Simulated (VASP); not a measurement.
# Hf4Pb4O11 (a cell with a defect) in VASP: single point with PBEsol

Aim: the single point of Hf4Pb4O11 (a cell with a defect) with PBEsol.

Everything below comes from runs of VASP 6.6.1. Logs are shortened: lines on timing, memory, paths and dates and some standing lists are left out, and cuts for length are marked.

## Step 1: The cell of the first run

The cell holds a defect, 19 atoms: a = 7.134 Å, b = 7.134 Å, c = 7.134 Å, α = 109.47°, β = 109.47°, γ = 109.47°.

## Step 2: Single point, PBEsol

Contents of INCAR:

```
PREC = Accurate
ENCUT = 520
EDIFF = 1E-6
ISMEAR = 0
SIGMA = 0.05
LREAL = False
LASPH = True
NELM = 120
ALGO = Normal
ISIF = 2
LWAVE = False
LCHARG = False
GGA = PS
NELECT = 160.0
NBANDS = 96
GGA_COMPAT = False
```

Contents of KPOINTS:

```
regular mesh
0
Gamma
  4 4 4
```

Contents of POSCAR:

```
Hf4Pb4O11
1.0
   -4.1188547107      4.1188547107      4.1188547107
    4.1188547107     -4.1188547107      4.1188547107
    4.1188547107      4.1188547107     -4.1188547107
Hf Pb O
4 4 11
Direct
    0.5164929694      0.4999999137      0.5164929694
    0.0000000000      0.0000000000      0.4999999137
   -0.0164930557      0.4999999137     -0.0164930557
    0.4999999137      0.0000000000      0.0000000000
    0.0148524297      0.4999999137      0.4851474840
    0.4851476054     -0.0297048594      0.4851476054
    0.4851474840      0.4999999137      0.0148524297
    0.0148524297      0.0297048594      0.0148524297
    0.0435848100      0.2570806873      0.8006654111
    0.0435846886      0.7429193829      0.2865041578
    0.4564152251      0.2570805659      0.2134958773
    0.4564152251      0.7429193829      0.6993346943
    0.7499999920      0.0000000000      0.2500000783
    0.7499999920      0.4999999137      0.7499999920
    0.2500000783      0.0000000000      0.7499999920
    0.2134958773      0.2570805659      0.4564152251
    0.6993346943      0.7429193829      0.4564152251
    0.8006654111      0.2570806873      0.0435848100
    0.2865041578      0.7429193829      0.0435846886
```

Potentials or basis: VASP PAW PBE potentials, release 64 (Hf_pv, Pb_d, O).

Run with:

```sh
cat potpaw_PBE.64/Hf_pv/POTCAR potpaw_PBE.64/Pb_d/POTCAR potpaw_PBE.64/O/POTCAR > POTCAR
mpirun -np 1 vasp_std > vasp.out
```

OUTCAR:

```text
PREC = Accurate
   ENCUT = 520
   EDIFF = 1E-6
   ISMEAR = 0
   LREAL = False
   LASPH = True
   NELM = 120
   ISIF = 2
   GGA = PS
   NELECT = 160.0

 ion  position               nearest neighbor table
   1  0.516  0.500  0.516-  14 1.92  11 2.06  16 2.06  12 2.06  17 2.06   7 3.51   5 3.51   8 3.51
                             6 3.51   6 3.64   8 3.64   7 3.64   5 3.64   3 3.85
   2  0.000  0.000  0.500-  13 2.06  15 2.06  10 2.15  16 2.15  17 2.15   9 2.15   8 3.57   5 3.57
                             7 3.57   6 3.57   6 3.57   7 3.57   5 3.57   8 3.57
   3  0.984  0.500  0.984-  14 1.92   9 2.06  18 2.06  10 2.06  19 2.06   8 3.51   7 3.51   5 3.51
                             6 3.51   6 3.64   5 3.64   7 3.64   8 3.64   1 3.85
   4  0.500  0.000  0.000-  15 2.06  13 2.06  19 2.15  11 2.15  12 2.15  18 2.15   7 3.57   8 3.57
                             5 3.57   6 3.57   6 3.57   5 3.57   7 3.57   8 3.57
   5  0.015  0.500  0.485-  18 2.58  16 2.58  10 2.58  12 2.58  13 2.92  15 2.92   1 3.51   3 3.51
                             2 3.57   4 3.57   4 3.57   2 3.57   3 3.64   1 3.64   8 3.87   6 3.87
   6  0.485  0.970  0.485-  17 2.58  12 2.58  10 2.58  19 2.58  13 2.92  15 2.92   1 3.51   3 3.51
                             4 3.57   2 3.57   4 3.57   2 3.57   3 3.64   1 3.64   5 3.87   7 3.87
   7  0.485  0.500  0.015-   9 2.58  11 2.58  19 2.58  17 2.58  15 2.92  13 2.92   1 3.51   3 3.51
                             4 3.57   2 3.57   2 3.57   4 3.57   3 3.64   1 3.64   8 3.87   6 3.87
   8  0.015  0.030  0.015-  16 2.58  11 2.58   9 2.58  18 2.58  13 2.92  15 2.92   1 3.51   3 3.51
                             2 3.57   4 3.57   2 3.57   4 3.57   3 3.64   1 3.64   5 3.87   7 3.87
   9  0.044  0.257  0.801-   3 2.06   2 2.15   7 2.58   8 2.58
  10  0.044  0.743  0.287-   3 2.06   2 2.15   5 2.58   6 2.58
  11  0.456  0.257  0.213-   1 2.06   4 2.15   7 2.58   8 2.58
  12  0.456  0.743  0.699-   1 2.06   4 2.15   5 2.58   6 2.58
  13  0.750  0.000  0.250-   2 2.06   4 2.06   6 2.92   5 2.92   8 2.92   7 2.92
  14  0.750  0.500  0.750-   3 1.92   1 1.92
  15  0.250  0.000  0.750-   4 2.06   2 2.06   6 2.92   7 2.92   8 2.92   5 2.92
  16  0.213  0.257  0.456-   1 2.06   2 2.15   8 2.58   5 2.58
  17  0.699  0.743  0.456-   1 2.06   2 2.15   7 2.58   6 2.58
  18  0.801  0.257  0.044-   3 2.06   4 2.15   5 2.58   8 2.58
  19  0.287  0.743  0.044-   3 2.06   4 2.15   7 2.58   6 2.58

  LATTYP: Found a body centered cubic cell.
 ALAT       =     8.2377094214

  Lattice vectors:

 A1 = (  -4.1188547107,   4.1188547107,   4.1188547107)
 A2 = (   4.1188547107,  -4.1188547107,   4.1188547107)
 A3 = (   4.1188547107,   4.1188547107,  -4.1188547107)

Analysis of symmetry for initial positions (statically):
=====================================================================
 Subroutine PRICEL returns:
 Original cell was already a primitive cell.

 Routine SETGRP: Setting up the symmetry group for a
 body centered cubic supercell.

 Subroutine GETGRP returns: Found 16 space group operations
 (whereof  4 operations were pure point group operations)
 out of a pool of 48 trial point group operations.

The static configuration has the point symmetry C_2v.
 The point group associated with its full space group is D_4h.

Analysis of symmetry for dynamics (positions and initial velocities):
=====================================================================
 Subroutine PRICEL returns:
 Original cell was already a primitive cell.

 Routine SETGRP: Setting up the symmetry group for a
 body centered cubic supercell.

 Subroutine GETGRP returns: Found 16 space group operations
 (whereof  4 operations were pure point group operations)
 out of a pool of 48 trial point group operations.

The dynamic configuration has the point symmetry C_2v.
 The point group associated with its full space group is D_4h.

 Subroutine INISYM returns: Found 16 space group operations
 (whereof  4 operations are pure point group operations),
 and found     1 'primitive' translations

----------------------------------------------------------------------------------------

                                     Primitive cell

  volume of cell :     279.5049

  direct lattice vectors                    reciprocal lattice vectors
    -4.118854711  4.118854711  4.118854711     0.000000000  0.121392968  0.121392968
[... 34 lines left out ...]
                 6           6
[... 11 lines left out ...]
                18          18
                19          19

----------------------------------------------------------------------------------------

 KPOINTS: regular mesh

Automatic generation of k-mesh.
 Grid dimensions read from file:
 generate k-points for:    4    4    4

 Generating k-lattice:

  Cartesian coordinates                     Fractional coordinates (reciprocal lattice)
     0.000000000  0.030348242  0.030348242     0.250000000  0.000000000  0.000000000
     0.030348242  0.000000000  0.030348242     0.000000000  0.250000000  0.000000000
     0.030348242  0.030348242  0.000000000     0.000000000  0.000000000  0.250000000

  Length of vectors
     0.042918896  0.042918896  0.042918896

  Shift w.r.t. Gamma in fractional coordinates (k-lattice)
     0.000000000  0.000000000  0.000000000

 Subroutine IBZKPT returns following result:
 ===========================================

 Found     13 irreducible k-points:

 Following reciprocal coordinates:
            Coordinates               Weight
  0.000000  0.000000  0.000000      1.000000
  0.250000  0.000000  0.000000      8.000000
  0.000000  0.250000  0.000000      4.000000
  0.500000  0.000000  0.000000      4.000000
  0.000000  0.500000  0.000000      2.000000
  0.250000  0.250000  0.000000     16.000000
  0.250000  0.000000  0.250000      8.000000
  0.250000  0.250000  0.250000      2.000000
 -0.250000  0.250000  0.250000      4.000000
  0.250000 -0.250000  0.250000      2.000000
  0.500000  0.500000  0.250000      8.000000
  0.500000  0.250000  0.500000      4.000000
  0.500000  0.500000  0.500000      1.000000
   k-points           NKPTS =     13   k-points in BZ     NKDIM =     13   number of bands    NBANDS=     96
   number of dos      NEDOS =    301   number of ions     NIONS =     19
   total plane-waves  NPLWV = 157464
   dimension x,y,z NGX =    54 NGY =   54 NGZ =   54
   dimension x,y,z NGXF=   108 NGYF=  108 NGZF=  108
   ions per type =               4   4  11
   NGX,Y,Z   is equivalent  to a cutoff of  12.58, 12.58, 12.58 a.u.
   NGXF,Y,Z  is equivalent  to a cutoff of  25.17, 25.17, 25.17 a.u.
 SYSTEM =  unknown system
   PREC   = accura    normal or accurate (medium, high low for compatibility)
   ISTART =      0    job   : 0-new  1-cont  2-samecut
   ICHARG =      2    charge: 1-file 2-atom 10-const
   ISPIN  =      1    spin polarized calculation?
   LNONCOLLINEAR =      F non collinear calculations
   LSORBIT =      F    spin-orbit coupling
   LASPH  =      T    aspherical Exc in radial PAW
   ENCUT  =  520.0 eV  38.22 Ry    6.18 a.u.  13.26 13.26 13.26*2*pi/ulx,y,z
   NELM   =    120;   NELMIN=  2; NELMDL= -5     # of ELM steps
   EDIFF  = 0.1E-05   stopping-criterion for ELM
   LREAL  =      F    real-space projection
[... 7 lines left out ...]
   TEBEG  =    0.0;   TEEND  =   0.0 temperature during run
   PSTRESS=    0.0 pullay stress
   NELECT =     160.0000    total number of electrons
   NUPDOWN=      -1.0000    fix difference up-down
   EMIN   =  10.00;   EMAX   =-10.00  energy-range for DOS
   EFERMI =   0.00;   METHOD = LEGACY
   ISMEAR =     0;   SIGMA  =   0.05  broadening in eV -4-tet -1-fermi 0-gaus
   EFERMI_NEDOS =   21; number of points for ismear=-14 and -15
   IALGO  =     38    algorithm
   IMIX   =      4    mixing-type and parameters
     AMIX     =   0.40;   BMIX     =  1.00
     AMIX_MAG =   1.60;   BMIX_MAG =  1.00
  volume/ion in A,a.u.               =      14.71        99.27
  Fermi-wavevector in a.u.,A,eV,Ry     =   1.359310  2.568723 25.139789  1.847722
  Thomas-Fermi vector in A             =   2.486068
   LORBIT       =      0    0 simple, 1 ext, 2 COOP (PROOUT), +10 PAW based schemes
   GGA     = PS    functional components
   LHFCALC =     F    Hartree Fock is set to
   AEXX    =    0.0000 exact exchange contribution
   IVDW    =     0    specifies the selected vdW correction
   LEPSILON=     F    determine dielectric tensor
   LRPA    =     F    only Hartree local field effects (RPA)
 non-spin polarized calculation
 Gauss-broadening in eV      SIGMA  =   0.05
  energy-cutoff  :      520.00
  volume of cell :      279.50
 maximum number of plane-waves:      7635
 NGX is ok and might be reduce to    54
   NGX = 27   NGY = 27   NGZ = 27

 number of electron     160.0000006 magnetization

 Free energy of the ion-electron system (eV)
  ---------------------------------------------------
  ext. energy  EPLUGINS =         0.00000000
  ---------------------------------------------------
  free energy    TOTEN  =      -174.52891173 eV

  energy without entropy =     -174.52891173  energy(sigma->0) =     -174.52891173

 E-fermi :   4.4119     XC(G=0): -11.0400

 val. band max:        4.1132713719   @ k =   0.5000   0.5000   0.5000
 cond. band min:       5.6219394343   @ k =   0.5000   0.5000   0.5000
 fundamental gap:      1.5086680624
 Fermi energy:         4.4119366377

 k-point     1 :       0.0000    0.0000    0.0000
  band No.  band energies     occupation
      1     -25.5667      2.00000
      2     -25.3853      2.00000
      3     -25.1887      2.00000
      4     -25.1887      2.00000
      5     -25.1862      2.00000
      6     -25.1862      2.00000
[... 1224 lines left out ...]
     91       9.0281      0.00000
     92       9.2794      0.00000
 [bands above 92 left out]

------------------------ aborting loop because EDIFF is reached ----------------------------------------

  FORCE on cell =-STRESS in cart. coord.  units (eV):
  Direction    XX          YY          ZZ          XY          YZ          ZX
  --------------------------------------------------------------------------------------
  -------------------------------------------------------------------------------------
  Total      -26.8291849    -20.6146047    -26.8291849      0.0000000      0.0000000     -0.0000000
  in kB     -153.7901963   -118.1669932   -153.7901963      0.0000000      0.0000000     -0.0000000
  external PRESSURE =    -141.9157953 kB  Pullay stress =       0.0000000 kB

 VOLUME and BASIS-vectors are now :
 -----------------------------------------------------------------------------
  energy-cutoff  :      520.00
  volume of cell :      279.50
      direct lattice vectors                 reciprocal lattice vectors
    -4.118854711  4.118854711  4.118854711     0.000000000  0.121392968  0.121392968
     4.118854711 -4.118854711  4.118854711     0.121392968  0.000000000  0.121392968
     4.118854711  4.118854711 -4.118854711     0.121392968  0.121392968  0.000000000

 POSITION                                       TOTAL-FORCE (eV/Angst)
 -----------------------------------------------------------------------------------
      2.05943      2.19529      2.05943        -0.000000     -0.013359      0.000000
      2.05943      2.05943     -2.05943        -0.000000     -0.000000      0.000000
      2.05943      6.04242      2.05943        -0.000000      0.013359      0.000000
     -2.05943      2.05943      2.05943        -0.000000     -0.000000      0.000000
      3.99650      0.00000      0.12235         0.014859     -0.000000     -0.014859
      3.99650      0.00000      3.99650         0.014859     -0.000000      0.014859
[... 11 lines left out ...]
     -2.05943      2.41847      4.17718         0.000000     -0.065617     -0.001453
      2.05943     -1.70039      4.06053        -0.000000     -0.065617      0.001453
 -----------------------------------------------------------------------------------
    total drift:                                0.000703     -0.003859     -0.003369

  FREE ENERGIE OF THE ION-ELECTRON SYSTEM (eV)
  ---------------------------------------------------
  free  energy   TOTEN  =      -174.5289117303 eV

  energy  without entropy=     -174.5289117303  energy(sigma->0) =     -174.52891173
```

It took 21 min on 1 thread of Intel Xeon 8259CL, shared host; peak memory 0.57 GiB.

What came out:

```
Free energy   : -174.5289 eV
Largest force : 0.066 eV/Å
```

Forces on the atoms (eV/Å):
```
Hf   0.000 -0.013  0.000
Hf   0.000  0.000  0.000
Hf   0.000  0.013  0.000
Hf   0.000  0.000  0.000
Pb   0.015  0.000 -0.015
Pb   0.015  0.000  0.015
Pb  -0.015  0.000  0.015
Pb  -0.015  0.000 -0.015
O   -0.001 -0.066  0.000
O    0.001 -0.066  0.000
O   -0.001  0.066  0.000
O    0.001  0.066  0.000
O    0.000  0.000  0.000
O    0.000  0.000  0.000
O    0.000  0.000  0.000
O    0.000  0.066 -0.001
O    0.000  0.066  0.001
O    0.000 -0.066 -0.001
O    0.000 -0.066  0.001
```

Levels at points of the mesh, in eV from the Fermi level:
| k point | band 76 | band 77 | band 78 | band 79 | band 80 | band 81 | band 82 | band 83 | band 84 | band 85 |
| --- | --- | --- | --- | --- | --- | --- | --- | --- | --- | --- |
| (0.00, 0.00, 0.00) | -1.30 | -1.06 | -0.92 | -0.40 | -0.40 | 2.45 | 3.58 | 3.58 | 3.58 | 3.84 |
| (0.50, 0.00, 0.00) | -1.10 | -0.97 | -0.92 | -0.89 | -0.47 | 2.39 | 3.21 | 3.23 | 3.67 | 4.21 |
| (0.00, 0.50, 0.00) | -1.14 | -0.92 | -0.86 | -0.79 | -0.60 | 2.33 | 3.74 | 3.76 | 3.86 | 3.88 |
| (0.50, 0.50, 0.50) | -0.79 | -0.54 | -0.54 | -0.30 | -0.30 | 1.21 | 2.22 | 2.68 | 3.63 | 4.45 |

Caveat: the cell carries a net charge on a neutralising background, which shifts energy and pressure; the cell is charged against a uniform background, so pressure and absolute levels hang on convention; the PAW data sets were made with another functional, which shifts forces and pressure a little; spin-orbit coupling is left out, which moves the levels of the heavy elements.
